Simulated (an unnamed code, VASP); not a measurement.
# MnSe: VASP beside the unnamed code

Aim: how closely do two programs agree when they are given the same cell, functional and k mesh? The cell is taken from a series of runs on this material, whose earlier steps may have relaxed, scaled, displaced or heated it; both programs get it as it stands.

Program: the unnamed code. Level of theory: plane waves, with VASP 6.6.1 beside it; PBEsol. Results are calculated unless marked as measured.

## (1) The starting structure

It takes space group Fm-3m (No. 225, cubic). Conventional cell: a = 5.223 Å, b = 5.223 Å, c = 5.223 Å, α = 90.00°, β = 90.00°, γ = 90.00°. Mn has 6 Se at 2.61 Å nearest. Nearest to Se lie 6 Mn at 2.61 Å. Farther neighbours and most contacts between anions are not listed.

## (2) VASP: relaxation of cell and atoms, PBEsol

The relaxed volume is the usual yardstick between codes: in a stiff, nearly cubic crystal its relative difference is about their pressure difference at one cell divided by the bulk modulus.

Lines of VASP's logs that name or quote its potential files are left out.

Input file INCAR:

```
  PREC = Accurate
  ENCUT = 600
  EDIFF = 1E-6
  ISMEAR = 0
  SIGMA = 0.1
  LREAL = False
  LASPH = True
  NELM = 150
  ALGO = Normal
  ISIF = 3
  LWAVE = False
  LCHARG = False
  ISPIN = 2
  MAGMOM = 4.27 0
  LORBIT = 11
  LMAXMIX = 4
  GGA = PS
  IBRION = 2
  NSW = 100
  EDIFFG = -0.005
```

Input file POSCAR:

```
MnSe
1.0
    0.0000000000      2.6114030516      2.6114030516
    2.6114030516      0.0000000000      2.6114030516
    2.6114030516      2.6114030516      0.0000000000
Mn Se
1 1
Direct
    0.0000000000      0.0000000000      0.0000000000
    0.5000000000      0.5000000000      0.5000000000
```

Input file KPOINTS:

```
Automatic mesh
0
Gamma
  10 10 10
```

The projector-augmented-wave data sets are Mn_pv and Se (PBE family, release 64).

Started as:

```sh
mpirun -np 1 vasp_std > vasp.out
```

Numbers of over 12 decimals in the logs are rounded to 6 here.

Output:

```text
[banner, memory and clock lines left out]
POSCAR found type information on POSCAR MnSe
 POSCAR found :  2 types and       2 ions
|                                                                             |
|                                                                             |
|     You enforced a specific xc type in the INCAR file but a different       |
|     [... a line on the potential file left out ...]
|     I HOPE YOU KNOW WHAT YOU ARE DOING!                                     |
|                                                                             |

 LDA part: xc-table for (Slater+PW92), standard interpolation
 POSCAR, INCAR and KPOINTS ok, starting setup
 FFT: planning ... GRIDC
 FFT: planning ... GRID_SOFT
 FFT: planning ... GRID
 WAVECAR not read
 entering main loop
N       E                     dE             d eps       ncg     rms          rms(c)
DAV:   1     0.149732311739E+03    0.14973E+03   -0.11563E+04  2820   0.145E+03
DAV:   2    -0.877631229196E+01   -0.15851E+03   -0.15206E+03  3058   0.357E+02
DAV:   3    -0.149737061418E+02   -0.61974E+01   -0.61448E+01  3471   0.773E+01
DAV:   4    -0.150393944196E+02   -0.65688E-01   -0.65666E-01  3226   0.814E+00
DAV:   5    -0.150403530765E+02   -0.95866E-03   -0.95864E-03  3619   0.101E+00    0.102E+01
DAV:   6    -0.141924285783E+02    0.84792E+00   -0.75755E+00  2896   0.373E+01    0.870E+00
DAV:   7    -0.140525082999E+02    0.13992E+00   -0.11478E+00  2834   0.176E+01    0.465E+00
DAV:   8    -0.140532106440E+02   -0.70234E-03   -0.38104E-02  3107   0.179E+00    0.266E+00
DAV:   9    -0.140453025031E+02    0.79081E-02   -0.17168E-02  3424   0.167E+00    0.609E-01
DAV:  10    -0.140477969661E+02   -0.24945E-02   -0.49514E-03  2960   0.808E-01    0.225E-01
DAV:  11    -0.140479001207E+02   -0.10315E-03   -0.84344E-04  3363   0.289E-01    0.488E-02
DAV:  12    -0.140479151815E+02   -0.15061E-04   -0.16931E-04  3128   0.102E-01    0.337E-02
DAV:  13    -0.140479165563E+02   -0.13748E-05   -0.42246E-06  3429   0.239E-02    0.203E-02
DAV:  14    -0.140479173576E+02   -0.80139E-06   -0.14505E-06  2419   0.141E-02
   1 F= -.14047917E+02 E0= -.14044950E+02  d E =-.140479E+02  mag=     4.2621
       N       E                     dE             d eps       ncg     rms          rms(c)
DAV:   1    -0.140487125164E+02   -0.79596E-03   -0.11387E-02  2841   0.160E+00    0.263E-01
DAV:   2    -0.140481022028E+02    0.61031E-03   -0.38374E-03  2848   0.103E+00    0.237E-01
DAV:   3    -0.140479612199E+02    0.14098E-03   -0.31971E-04  2849   0.311E-01    0.538E-02
DAV:   4    -0.140479438235E+02    0.17396E-04   -0.60897E-05  2995   0.516E-02    0.303E-02
DAV:   5    -0.140479393796E+02    0.44438E-05   -0.17957E-05  3009   0.472E-02    0.136E-02
DAV:   6    -0.140479386234E+02    0.75623E-06   -0.11018E-06  1971   0.113E-02
   2 F= -.14047939E+02 E0= -.14044936E+02  d E =-.212657E-04  mag=     4.2676
[... lines that VASP prints between these steps are left out, but for these:]
 reached required accuracy - stopping structural energy minimisation
```

Hardware: 1 MPI rank of an x86-64 processor (model not recorded), shared host.

OUTCAR, selected parts (step 2):

```text
 ion  position               nearest neighbor table
   1  0.000  0.000  0.000-   2 2.61   2 2.61   2 2.61   2 2.61   2 2.61   2 2.61
   2  0.500  0.500  0.500-   1 2.61   1 2.61   1 2.61   1 2.61   1 2.61   1 2.61

The overall configuration has the point symmetry O_h .

----------------------------------------------------------------------------------------

  volume of cell :      35.6165

  direct lattice vectors                    reciprocal lattice vectors
     0.000000000  2.611403052  2.611403052    -0.191467954  0.191467954  0.191467954
     2.611403052  0.000000000  2.611403052     0.191467954 -0.191467954  0.191467954
     2.611403052  2.611403052  0.000000000     0.191467954  0.191467954 -0.191467954

 Following reciprocal coordinates:
            Coordinates               Weight
  0.000000  0.000000  0.000000      1.000000
  0.100000  0.000000  0.000000      8.000000
  0.200000  0.000000  0.000000      8.000000
  0.300000  0.000000  0.000000      8.000000
  0.400000  0.000000  0.000000      8.000000
  0.500000  0.000000  0.000000      4.000000
  0.100000  0.100000  0.000000      6.000000
  0.200000  0.100000  0.000000     24.000000
  0.300000  0.100000  0.000000     24.000000
  0.400000  0.100000  0.000000     24.000000
  0.500000  0.100000  0.000000     24.000000
 -0.400000  0.100000  0.000000     24.000000
 -0.300000  0.100000  0.000000     24.000000
 -0.200000  0.100000  0.000000     24.000000
 -0.100000  0.100000  0.000000     12.000000
  0.200000  0.200000  0.000000      6.000000
[...]
14      13.1589      0.00000
     15      13.2160      0.00000

 k-point    13 :      -0.3000    0.1000    0.0000
  band No.  band energies     occupation
      1     -39.4612      1.00000
      2     -39.4547      1.00000
      3     -39.4535      1.00000
      4      -7.2831      1.00000
      5       0.9764      1.00000
      6       3.3971      1.00000
      7       3.5748      1.00000
      8       7.3587      0.00000
      9       7.3738      0.00000
     10       7.7348      0.00000
     11       8.6467      0.00000
     12       9.8795      0.00000
     13      11.1940      0.00000
     14      13.7041      0.00000
     15      13.8850      0.00000

 k-point    14 :      -0.2000    0.1000    0.0000
  band No.  band energies     occupation
      1     -39.4580      1.00000
      2     -39.4542      1.00000
      3     -39.4530      1.00000
      4      -7.7042      1.00000
      5       2.2182      1.00000
      6       3.8998      1.00000
      7       3.9882      1.00000
      8       7.0756      0.00044
      9       7.1753      0.00000
     10       7.4879      0.00000
     11       7.9954      0.00000
     12       9.1512      0.00000
     13      11.7879      0.00000
     14      14.3625      0.00000
     15      14.8559      0.00000

 k-point    15 :      -0.1000    0.1000    0.0000
  band No.  band energies     occupation
      1     -39.4552      1.00000
      2     -39.4535      1.00000
      3     -39.4528      1.00000
      4      -8.0422      1.00000
      5       3.5309      1.00000
      6       4.5228      1.00000
      7       4.5721      1.00000
      8       6.8736      0.31876
      9       7.0189      0.00576
     10       7.2744      0.00000
     11       7.3753      0.00000
     12       8.2124      0.00000
     13      11.1847      0.00000
     14      14.6094      0.00000
     15      15.6041      0.00000

 [... further k-points ...]

------------------------ aborting loop because EDIFF is reached ----------------------------------------

  FORCE on cell =-STRESS in cart. coord.  units (eV):
  Direction    XX          YY          ZZ          XY          YZ          ZX
  --------------------------------------------------------------------------------------
  augment    92.94354    92.94354    92.94354    -0.00002    -0.00002    -0.00002
  -------------------------------------------------------------------------------------
  Total       -0.0059049     -0.0059049     -0.0059049      0.0000000      0.0000000      0.0000000
  in kB       -0.2651973     -0.2651973     -0.2651973      0.0000000      0.0000000      0.0000000
  external PRESSURE =      -0.2651973 kB  Pullay stress =       0.0000000 kB

 VOLUME and BASIS-vectors are now :
 -----------------------------------------------------------------------------
  energy-cutoff  :      600.00
  volume of cell :       35.67
      direct lattice vectors                 reciprocal lattice vectors
     0.000000000  2.612807796  2.612807796    -0.191365014  0.191365014  0.191365014
     2.612807796 -0.000000000  2.612807796     0.191365014 -0.191365014  0.191365014
     2.612807796  2.612807796 -0.000000000     0.191365014  0.191365014 -0.191365014

 POSITION                                       TOTAL-FORCE (eV/Angst)
 -----------------------------------------------------------------------------------
      2.61281      5.22562      2.61281         0.000000      0.000000      0.000000
      2.61281      2.61281      2.61281        -0.000000      0.000000     -0.000000
 -----------------------------------------------------------------------------------
    total drift:                               -0.000000     -0.000000      0.000000

  FREE ENERGIE OF THE ION-ELECTRON SYSTEM (eV)
  ---------------------------------------------------
  free  energy   TOTEN  =       -14.0479386234 eV

  energy  without entropy=      -14.0419324210  energy(sigma->0) =      -14.04493552

 reached required accuracy - stopping structural energy minimisation

 total charge
# of ion       s       p       d       tot
------------------------------------------
    1        0.243   6.192   5.006  11.441
    2        1.449   2.398   0.053   3.900
--------------------------------------------------
tot          1.692   8.590   5.059  15.341

 magnetization (x)
# of ion       s       p       d       tot
------------------------------------------
    1        0.056   0.045   3.830   3.931
    2        0.024   0.017   0.018   0.059
--------------------------------------------------
tot          0.080   0.062   3.848   3.990

[... 9 further parts left out ...]
```

(Continued in part 2 of 2.)

[Lines on the potential files, build, host, timing and source positions are cut from VASP's logs without a mark.]

[Logs are printed without paths, hosts, clocks, repeated set-up lines and the standing remarks that a program may print on its own settings, such as how far it seeks lower states.]

[Hosts, paths, dates, database ids (printed as entryN), source tags and the programs' standing remarks are cut or masked in the printed files.]

[VASP runs that did not converge can be left out without a line of their own.]
